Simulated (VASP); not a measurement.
Al3B2Sb, 12 atoms in the cell. The typed cell holds 12 atoms: a = 2.730 Å, b = 6.326 Å, c = 10.778 Å, α = 89.98°, β = 90.00°, γ = 90.04°. 

```yaml
Program: VASP 6.6.1
Task: single point
Functional: PBE
Potentials_or_basis: VASP PAW PBE potentials, release 64 (Al, B, Sb)
Cutoff: 520 eV
k_mesh: 6 × 4 × 2
Occupations: gaussian, width 0.2 eV
Spin: no spin polarisation
Dipole_correction: no
Further_INCAR_settings: ALGO = Normal; EDIFF = 1e-06; NBANDS = 32
```

Potentials or basis: VASP PAW PBE potentials, release 64 (Al, B, Sb).

Run with:

```bash
$ cat potpaw_PBE.64/Al/POTCAR potpaw_PBE.64/B/POTCAR potpaw_PBE.64/Sb/POTCAR > POTCAR
$ mpirun -np 1 vasp_std > vasp.out
```

Hardware: 1 thread of Intel Xeon 8259CL, with other jobs on the host.

Problem. How long does it take, and how much memory?

Solution. Wall time 5 min on 1 thread of Intel Xeon 8259CL, on a shared host, peak memory 0.35 GiB. Counts: scf iterations 14, k points 28.
